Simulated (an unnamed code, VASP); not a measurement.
# ZrN: VASP beside the unnamed code

One calculation is typed for both programs; each brings its own data sets. How far apart do they land? The cell is taken from a series of runs on this material, whose earlier steps may have relaxed, scaled, displaced or heated it; both programs get it as it stands.

Calculated with the unnamed code; plane waves, with VASP 6.6.1 beside it; RPBE.

## Step 1: The structure

The structure is cubic, space group Fm-3m (No. 225). Conventional cell: a = 4.619 Å, b = 4.619 Å, c = 4.619 Å, α = 90.00°, β = 90.00°, γ = 90.00°. Nearest to Zr lie 6 N at 2.31 Å. N has 6 Zr at 2.31 Å nearest. Farther neighbours and most contacts between anions are not listed.

## Step 2: unnamed code: relaxation of cell and atoms, RPBE

The unnamed code runs on its default PAW (the set named soft_2) files.

The relaxed volume is the usual yardstick between codes: in a stiff, nearly cubic crystal its relative difference is about their pressure difference at one cell divided by the bulk modulus.

input.yaml

```yaml
crystal:
  lattice:
    - [0.0, 2.3092640294, 2.3092640294]
    - [2.3092640294, 0.0, 2.3092640294]
    - [2.3092640294, 2.3092640294, 0.0]
  atoms:
    - { symbol: Zr, position: [0.5, 0.5, 0.5] }
    - { symbol: "N", position: [0.0, 0.0, 0.0] }
kpoints:
  mp_grid: { grid: [20, 20, 20] }
hamiltonian:
  xc: rpbe
scf:
  occupations: { method: methfessel_paxton, width: 0.2 }
output:
  forces: true
  stress: true
  eigenvalues: true
  write_density: true
  write_potential: true
  elf: true
  volumetric_format: npy
relax:
  adjacent_minimum: "off"
  f_tol: 0.001
  max_steps: 60
  cell: { stress_tol: 0.01 }
```

On the command line:

```
> dft run input.yaml --threads 4 --pin off --max-ram 7168MiB --backend cpu --events-out ev --progress --plain --runs-dir out
```

Numbers of over 12 decimals in the logs are rounded to 6 here.

The program printed:

```text
Engine: dft, aarch64-unknown-linux-gnu
Pseudopotentials: kind: paw
Pseudopotential: Zr, paw, valence charge 12, recommended cutoff 420 eV (normal), Zr.paw
Pseudopotential: N, paw, valence charge 5, recommended cutoff 420 eV (normal), N.paw
Functional definition: RPBE
  parameter kappa = 0.804
  parameter beta = 0.066725
  exchange = rpbe_x(kappa = kappa, mu = beta*pi^2/3)
  correlation = pbe_c(beta = beta)
Crystal: 2 atoms, lattice volume = 24.629 Å³
Basis set: ecut = 420 eV, 531 PW (Γ), exchange–correlation on 48×48×48 points (8 copies of the dense FFT grid, shifted against one another)
Bands: 13, of which v1, the nominal top of the filled ones, is band 9 counted from 1 (8 counted from 0)
Symmetry: 48 space group operations
Space group: Fm-3m (ITA 225), of the structure as read, at distance tolerance 2.9e-5 Å
k-points: 256 of 8000
Non-local potential: Zr, projectors of the file, l = 0: 3, l = 1: 2, l = 2: 2, l = 3: 2
Non-local potential: N, projectors of the file, l = 0: 2, l = 1: 2, l = 2: 1
PAW form: soft (Blöchl's): semilocal exchange-correlation on the pseudo side does not see the compensation charge
PAW frozen core: Zr, regenerated for the run's functional, and the local potential with it (the file was generated under x = pbe(κ = 0.804, μ = 0.219515), c = pbe(β = 0.066725))
PAW frozen core: N, regenerated for the run's functional, and the local potential with it (the file was generated under x = pbe(κ = 0.804, μ = 0.219515), c = pbe(β = 0.066725))
PAW one-centre angular grid: Zr, 590 points (default); XC on 64 Gauss nodes
PAW one-centre angular grid: N, 110 points (default); XC on 64 Gauss nodes
Initial density: superposition of atomic densities (neutral atoms: chi_scale 0, normalization atom), corrected by the library's trained network
Initial wavefunctions: pseudopotential atomic-orbital guess
Functional: x = rpbe, c = pbe(β = 0.066725)
SCF iter   1: F=—  HF=-4579.516240 eV  |F-HF|=—  |Δ(HF+E_count)|=         —  Δρ=2.68e-3  dr2=5.88e-4  ethr=1.77e-3  ⟨swp⟩=5.0  Hψ=16060  notcnv=0
preconditioner: auto → none  [metal: Δε(μ)=0.009 eV  Ē_g=18.759 eV  σ=0.200 eV  W_gap=0.04  n_scr=8 (ndim 8)  ℏωp=29.0 eV  f_vac=0.000  D(μ)=0.73/eV (n_scr^D=0)  sad-step TF]
SCF iter   2: F=—  HF=-4579.516029 eV  |F-HF|=—  |Δ(HF+E_count)|=   2.11e-4  S|Δr|=    0.00e0  Δρ=1.49e-3  dr2=2.76e-4  ethr=3.46e-6  ⟨swp⟩=2.3  Hψ=6840  notcnv=0
SCF iter   3: F=—  HF=-4579.516070 eV  |F-HF|=—  |Δ(HF+E_count)|=   4.09e-5  S|Δr|=    0.00e0  Δρ=2.70e-4  dr2=1.22e-5  ethr=1.63e-6  ⟨swp⟩=2.2  Hψ=4914  notcnv=0
SCF iter   4: F=—  HF=-4579.516065 eV  |F-HF|=—  |Δ(HF+E_count)|=   5.02e-6  S|Δr|=    0.00e0  Δρ=3.44e-5  dr2=1.02e-7  ethr=7.20e-8  ⟨swp⟩=2.0  Hψ=5402  notcnv=0
SCF iter   5: F=-4579.516065 eV  HF=-4579.516065 eV  |F-HF|=2.83e-9  |Δ(HF+E_count)|=   1.29e-7  S|Δr|=    0.00e0  Δρ=7.80e-6  dr2=9.11e-9  ethr=5.88e-10  ⟨swp⟩=8.3  Hψ=21039  notcnv=0
SCF 1 converged in 5 iterations: F = -4579.516065 eV  dr2 = 9.11e-9
  greatest PAW one-centre occupation: 0.995 electrons in one spin orbital (limit 2), on the Zr atom at site 0 (counted from 0), in its partial waves of l = 0
relax step   1: F+E_penalty+E_count = -4579.51606497 eV  Δ(F+E_penalty+E_count) = +0.000e0 eV  max|allowed force component| = 1.759e-29 eV/Å  Δτ_max = 0.0000 Å  P = -0.014 GPa  Ω = 24.629 Å³  (5 SCF iters, dr2 threshold 1.00e-7 eV, accepted)
[...]
relax step   2: F+E_penalty+E_count = -4579.51606975 eV  Δ(F+E_penalty+E_count) = -4.780e-6 eV  max|allowed force component| = 1.170e-29 eV/Å  Δτ_max = 0.0000 Å  P = +0.010 GPa  Ω = 24.627 Å³  energy of the carried Pulay correction = +4.744e-6 eV  (3 SCF iters, dr2 threshold 5.12e-10 eV, accepted)
[...]
relax step   3: F+E_penalty+E_count = -4579.51606724 eV  Δ(F+E_penalty+E_count) = +2.509e-6 eV  max|allowed force component| = 8.776e-30 eV/Å  Δτ_max = 0.0000 Å  P = +0.009 GPa  Ω = 24.627 Å³  stress off target by 9.39e-3 GPa  SCF on the basis re-selected at this cell (its energy is not comparable with the rows above)  (5 SCF iters)
basis re-selected at this cell: Δ(F+E_penalty+E_count) = +2.509e-6 eV, ΔP = -0.000 GPa vs the last step (what re-selecting the basis moved, of the pressure what is left beyond the Pulay correction that the steps carried, after the strain that the cell walked since its last selection, with what the two solves' SCF thresholds leave and, on support functions, any second-order correction that the steps lacked; it is no m [...]
SCF converged after 5 iterations
Stability not checked: this state was not tested for a lower state beside it, because cold or Methfessel-Paxton smearing, or corrected tetrahedra, fill the levels in a way that the test cannot read (fill_not_monotonic; see scf.lower_state_search)
Free energy (F): -4579.516067 eV
Harris-Foulkes:  -4579.516067 eV  (|F-HF|=9.09e-13)
Internal energy: -4579.515719 eV  (E = F + TS)
E sigma→0 (E₀):  -4579.515980 eV
Entropy (-TS):   -0.000348 eV (-0.174 meV/atom)
Fermi energy:    17.415421 eV
--- Per-component energies (eV) ---
  E_band       = -31.480853
  E_kinetic    = 466.172768
  E_local      = -633.950474  (includes V_loc(G=0)·N_el)
  E_nonlocal   = 121.550198
  E_hartree    = 190.967449
  E_xc         = -224.296130
  E_vxc        = -270.294804  (∫ρ·V_xc dr)
  E_paw        = -3088.062575  (= ΣΔE_a)
  E_vpaw       = -96.893548  (= ΣTr[D̂ρ^β])
  E_aug_tail   = 0.000114  (compensation charges beyond the density's cutoff)
  E_ewald      = -1411.801151
  E_core_change = -0.095918  (= ΣΔE_core)
  E_smearing   = -0.000348  (= −TS)
  E_closure    = 0.000000  (closes the sum)
  Σ components = -4579.516067   (vs F -4579.516067, Δ=0.00e0)
--- Forces (eV/Å), atoms counted from 1 ---
  atom   1  Zr     0.00000000     0.00000000     0.00000000
  atom   2  N     -0.00000000    -0.00000000     0.00000000
  max |Σ_I F_I| component: 1.61e-29 eV/Å
--- Stress (GPa, compression-positive) ---
        0.009392      -0.000000      -0.000000
       -0.000000       0.009392      -0.000000
       -0.000000      -0.000000       0.009392
  P = ⅓ Tr σ = 0.0094 GPa (0.094 kbar)
--- Band table (eV; the first three rows and the last of 256) ---
  k-point 0: bands = [... 5 lower, 14.7469, 14.7469, 14.7469, 17.0010, 17.0010, 17.0010, 18.9152, 18.9152]
  k-point 1: bands = [... 5 lower, 14.5212, 14.5965, 14.5965, 17.0781, 17.0781, 17.0818, 19.1014, 19.1014]
  k-point 2: bands = [... 5 lower, 13.9671, 14.2257, 14.2257, 17.2511, 17.2833, 17.2833, 19.6013, 19.6013]
  k-point 255: bands = [... 5 lower, 12.0297, 12.6566, 12.6566, 18.3802, 18.3802, 21.7614, 21.7845, 23.1123]
--- Relaxed structure (2 steps of the walk, 2 accepted, 1 SCFs on fresh bases) ---
  F+E_penalty+E_count = -4579.51606724 eV   max|allowed force component| = 8.776e-30 eV/Å   (the final SCF, on the basis selected at the relaxed cell)
  cell:  # Å, volume = 24.6268 Å³
    - [0, 2.309188, 2.309188]
    - [2.309188, 0, 2.309188]
    - [2.309188, 2.309188, 0]
  atoms:
    - { symbol: Zr, position: [0.5, 0.5, 0.5] }
    - { symbol: N, position: [0, 0, 0] }
```

The job ended after 7.4 s (4 threads of Arm Neoverse N1, shared host; peak memory 0.4 GiB).

The column dr2 measures how far the density is from self-consistency, as an energy; F and HF (Harris–Foulkes) agree once it is small.

## Step 3: VASP: relaxation of cell and atoms, RPBE

The same cell, functional, mesh and smearing now go to VASP, with its own data sets.

Lines of VASP's logs that name or quote its potential files are left out.

INCAR

```
SYSTEM = ZrN
PREC = Accurate
ENCUT = 600
EDIFF = 1E-07
NELM = 120
ISMEAR = 1
SIGMA = 0.2
LREAL = .FALSE.
ALGO = Normal
GGA = RP
NBANDS = 14
LASPH = .TRUE.
LORBIT = 11
LWAVE = .FALSE.
LCHARG = .FALSE.
ISIF = 3
IBRION = 2
NSW = 80
EDIFFG = -0.005
GGA_COMPAT = .FALSE.
NELMIN = 4
KPAR = 2
```

POSCAR

```
ZrN
1.0
    0.0000000000      2.3092640000      2.3092640000
    2.3092640000      0.0000000000      2.3092640000
    2.3092640000      2.3092640000      0.0000000000
Zr N
1 1
Direct
    0.5000000000      0.5000000000      0.5000000000
    0.0000000000      0.0000000000      0.0000000000
```

KPOINTS

```
Automatic mesh
0
Gamma
20 20 20
0 0 0
```

PAW data sets: Zr_sv and N (PBE family, release 64).

On the command line:

```
> mpirun -np 2 vasp_std
```

The program printed:

```text
[banner, memory and clock lines left out]
running    2 mpi-ranks, on    1 nodes
 distrk:  each k-point on    1 cores,    2 groups
 distr:  one band on    1 cores,    1 groups

 POSCAR found type information on POSCAR ZrN
 POSCAR found :  2 types and       2 ions
|                                                                             |
|               ----> ADVICE to this user running VASP <----                  |
|                                                                             |
|     You enforced a specific xc type in the INCAR file but a different       |
|     [... a line on the potential file left out ...]
|     I HOPE YOU KNOW WHAT YOU ARE DOING!                                     |
|                                                                             |

 LDA part: xc-table for (Slater+PW92), standard interpolation
 POSCAR, INCAR and KPOINTS ok, starting setup
 FFT: planning ... GRIDC
 FFT: planning ... GRID_SOFT
 FFT: planning ... GRID
 WAVECAR not read
 entering main loop
       N       E                     dE             d eps       ncg     rms          rms(c)
DAV:   1     0.125417424720E+03    0.12542E+03   -0.97788E+03  7168   0.133E+03
DAV:   2    -0.152527525737E+02   -0.14067E+03   -0.13291E+03  9244   0.351E+02
DAV:   3    -0.227490765528E+02   -0.74963E+01   -0.74506E+01 12040   0.745E+01
DAV:   4    -0.228206389821E+02   -0.71562E-01   -0.71506E-01  8498   0.577E+00
DAV:   5    -0.228215563647E+02   -0.91738E-03   -0.91734E-03  9584   0.500E-01    0.205E+01
DAV:   6    -0.195169048020E+02    0.33047E+01   -0.90958E+00  8296   0.293E+01    0.745E+00
DAV:   7    -0.194232299932E+02    0.93675E-01   -0.75140E-01  8524   0.770E+00    0.624E+00
DAV:   8    -0.194157701639E+02    0.74598E-02   -0.28010E-01  8230   0.514E+00    0.345E+00
DAV:   9    -0.193997298460E+02    0.16040E-01   -0.66659E-02  8122   0.243E+00    0.869E-01
DAV:  10    -0.193999199418E+02   -0.19010E-03   -0.16049E-03  9514   0.494E-01    0.323E-01
DAV:  11    -0.193998427564E+02    0.77185E-04   -0.56925E-04  8124   0.234E-01    0.797E-02
DAV:  12    -0.193998355247E+02    0.72317E-05   -0.17715E-05  8860   0.352E-02    0.197E-03
DAV:  13    -0.193998352897E+02    0.23496E-06   -0.26145E-07  8424   0.558E-03    0.916E-04
DAV:  14    -0.193998352769E+02    0.12790E-07   -0.12921E-08  4562   0.142E-03
   1 F= -.19399835E+02 E0= -.19399719E+02  d E =-.193998E+02
 curvature:   0.00 expect dE= 0.000E+00 dE for cont linesearch  0.000E+00
 trial: gam= 0.00000 g(F)=  0.117E-60 g(S)=  0.258E-04 ort = 0.000E+00 (trialstep = 0.100E+01)
 search vector abs. value=  0.258E-04
 bond charge predicted
       N       E                     dE             d eps       ncg     rms          rms(c)
DAV:   1    -0.194000192473E+02   -0.18396E-03   -0.64463E-03  7492   0.834E-01    0.171E-01
DAV:   2    -0.193998573538E+02    0.16189E-03   -0.36715E-04  8536   0.208E-01    0.520E-02
DAV:   3    -0.193998251521E+02    0.32202E-04   -0.20078E-04 10524   0.115E-01    0.238E-02
DAV:   4    -0.193998267031E+02   -0.15510E-05   -0.29609E-06  8974   0.186E-02    0.122E-02
DAV:   5    -0.193998272216E+02   -0.51842E-06   -0.36509E-06 10838   0.987E-03    0.376E-03
DAV:   6    -0.193998265908E+02    0.63074E-06   -0.51448E-07 11240   0.441E-03    0.116E-03
DAV:   7    -0.193998264653E+02    0.12549E-06   -0.81983E-09  4154   0.103E-03    0.401E-04
DAV:   8    -0.193998263991E+02    0.66225E-07   -0.25175E-09  4076   0.654E-04
   2 F= -.19399826E+02 E0= -.19399711E+02  d E =0.887780E-05
 trial-energy change:    0.000009  1 .order    0.000008   -0.000026    0.000042
 step:   0.3636(harm=  0.3819)  dis= 0.00000  next Energy=   -19.399840 (dE=-0.465E-05)
 bond charge predicted
       N       E                     dE             d eps       ncg     rms          rms(c)
DAV:   1    -0.193999168210E+02   -0.90356E-04   -0.26104E-03  7492   0.531E-01    0.109E-01
DAV:   2    -0.193998474086E+02    0.69412E-04   -0.14803E-04  8524   0.132E-01    0.331E-02
DAV:   3    -0.193998336577E+02    0.13751E-04   -0.81225E-05 10464   0.729E-02    0.151E-02
DAV:   4    -0.193998361504E+02   -0.24926E-05   -0.11982E-06  9016   0.118E-02    0.780E-03
DAV:   5    -0.193998389898E+02   -0.28394E-05   -0.14684E-06 10758   0.626E-03    0.242E-03
DAV:   6    -0.193998398167E+02   -0.82694E-06   -0.20387E-07  9038   0.284E-03    0.676E-04
DAV:   7    -0.193998398951E+02   -0.78435E-07   -0.10121E-08  4034   0.100E-03
   3 F= -.19399840E+02 E0= -.19399724E+02  d E =-.461822E-05
 curvature:  -0.19 expect dE=-0.151E-07 dE for cont linesearch -0.151E-07
 trial: gam=-0.05224 g(F)=  0.811E-59 g(S)=  0.790E-07 ort = 0.143E-05 (trialstep = 0.873E+00)
 search vector abs. value=  0.341E-09
 reached required accuracy - stopping structural energy minimisation
```

From OUTCAR (step 3):

```text
ion  position               nearest neighbor table
   1  0.500  0.500  0.500-   2 2.31   2 2.31   2 2.31   2 2.31   2 2.31   2 2.31
   2  0.000  0.000  0.000-   1 2.31   1 2.31   1 2.31   1 2.31   1 2.31   1 2.31

  LATTYP: Found a face centered cubic cell.
 ALAT       =     4.6185280000

 Subroutine GETGRP returns: Found 48 space group operations
 (whereof 48 operations were pure point group operations)

The static configuration has the point symmetry O_h .

 Found    256 irreducible k-points:

   k-points           NKPTS =    256   k-points in BZ     NKDIM =    256   number of bands    NBANDS=     14

   dimension x,y,z NGX =    28 NGY =   28 NGZ =   28
   dimension x,y,z NGXF=    56 NGYF=   56 NGZF=   56

   ENCUT  =  600.0 eV  44.10 Ry    6.64 a.u.   6.52  6.52  6.52*2*pi/ulx,y,z

   NELECT =      17.0000    total number of electrons

 k-points in reciprocal lattice and weights: Automatic mesh
   0.00000000  0.00000000  0.00000000       0.000
   0.05000000  0.00000000  0.00000000       0.001
   0.10000000  0.00000000  0.00000000       0.001
   0.15000000  0.00000000  0.00000000       0.001
   0.20000000  0.00000000  0.00000000       0.001
   0.25000000  0.00000000  0.00000000       0.001
   0.30000000  0.00000000  0.00000000       0.001
   0.35000000  0.00000000  0.00000000       0.001
   0.40000000  0.00000000  0.00000000       0.001
[...]
-0.30000000  0.50000000  0.20000000       0.002
  -0.25000000  0.50000000  0.25000000       0.001

 average (electrostatic) potential at core
       1 -72.7678       2 -57.9279

 E-fermi :  11.8193

 k-point     1 :       0.0000    0.0000    0.0000
  band No.  band energies     occupation
    ...
      7       9.1523      2.00000
      8       9.1523      2.00000
      9      11.4050      2.01261
     10      11.4050      2.01261
     11      11.4050      2.01261
     12      13.3174     -0.00000
     13      13.3174     -0.00000
     14      14.4497     -0.00000

 k-point     2 :       0.0500    0.0000    0.0000
  band No.  band energies     occupation
    ...
      7       9.0019      2.00000
      8       9.0019      2.00000
      9      11.4821      2.03832
     10      11.4821      2.03832
     11      11.4856      2.03991
     12      13.5034     -0.00000
     13      13.5034     -0.00000
     14      14.6055     -0.00000

 k-point     3 :       0.1000    0.0000    0.0000
  band No.  band energies     occupation
    ...
      7       8.6313      2.00000
      8       8.6313      2.00000
      9      11.6548      1.99116
     10      11.6871      1.89079
     11      11.6871      1.89079
     12      14.0029     -0.00000
     13      14.0029     -0.00000
     14      15.0293     -0.00000

  Total        0.0010447      0.0010447      0.0010447      0.0000000      0.0000000      0.0000000
  in kB        0.0679233      0.0679233      0.0679233      0.0000000      0.0000000      0.0000000
  external PRESSURE =       0.0679233 kB  Pullay stress =       0.0000000 kB

  energy-cutoff  :      600.00
  volume of cell :       24.64
      direct lattice vectors                 reciprocal lattice vectors
     0.000000000  2.309646691  2.309646691    -0.216483327  0.216483327  0.216483327
     2.309646691 -0.000000000  2.309646691     0.216483327 -0.216483327  0.216483327
     2.309646691  2.309646691  0.000000000     0.216483327  0.216483327 -0.216483327

 POSITION                                       TOTAL-FORCE (eV/Angst)
 -----------------------------------------------------------------------------------
      2.30965      2.30965      2.30965        -0.000000      0.000000      0.000000
      0.00000      0.00000      0.00000         0.000000     -0.000000     -0.000000
 -----------------------------------------------------------------------------------
    total drift:                                0.000000      0.000000      0.000000

  FREE ENERGIE OF THE ION-ELECTRON SYSTEM (eV)
  ---------------------------------------------------
  free  energy   TOTEN  =       -19.3998398951 eV

  energy  without entropy=      -19.3994925808  energy(sigma->0) =      -19.39972412

 reached required accuracy - stopping structural energy minimisation

 total charge
# of ion       s       p       d       tot
------------------------------------------
    1        2.155   6.027   1.640   9.823
    2        1.244   2.454   0.000   3.698
--------------------------------------------------
tot          3.399   8.482   1.640  13.521

[... 3 further parts left out ...]
```

CONTCAR:

```
ZrN
   1.00000000000000
     0.0000000000000000    2.3096466914485481    2.3096466914485481
     2.3096466914485481   -0.0000000000000000    2.3096466914485481
     2.3096466914485481    2.3096466914485481    0.0000000000000000
  Zr              N
     1     1
Direct
     0.5000000000000000    0.5000000000000000    0.5000000000000000
     0.0000000000000000    0.0000000000000000    0.0000000000000000
```

## Step 4: Comparison

Known differences besides the potentials themselves: the cutoff is 420 eV in the unnamed code and 600 eV in VASP; the unnamed code makes its cores anew for this functional, VASP keeps those of its PBE data sets; the unnamed code adds a Pulay correction to the stress that steers its cell, VASP none. Total energies have different zeros and are not compared.

Compared:

```csv
quantity,unnamed code,VASP,difference
volume (Å³),24.63,24.64,-0.06 %
"edge a after relaxation, in the typed setting (Å)",3.266,3.266,-0.02 %
```

## Step 5: Results

```
difference in volume (relaxation of cell and atoms, RPBE) : -0.060 %
```

What this shows: The difference in volume is -0.060 % (relaxation of cell and atoms, RPBE), within the 1.2 % picked in this series as the mark of a large difference, as far as the stopping tolerances let one tell. 1 further pair of this series is not shown here. Such differences can come from data sets, numerical settings and the points named under the comparisons, not from the functional's error against experiment.

[Lines on the potential files, build, host, timing and source positions are cut from VASP's logs without a mark.]

[Logs are printed without paths, hosts, clocks, repeated set-up lines and the standing remarks that a program may print on its own settings, such as how far it seeks lower states.]

[Hosts, paths, dates, database ids (printed as entryN), source tags and the programs' standing remarks are cut or masked in the printed files.]

[VASP runs that did not converge can be left out without a line of their own.]
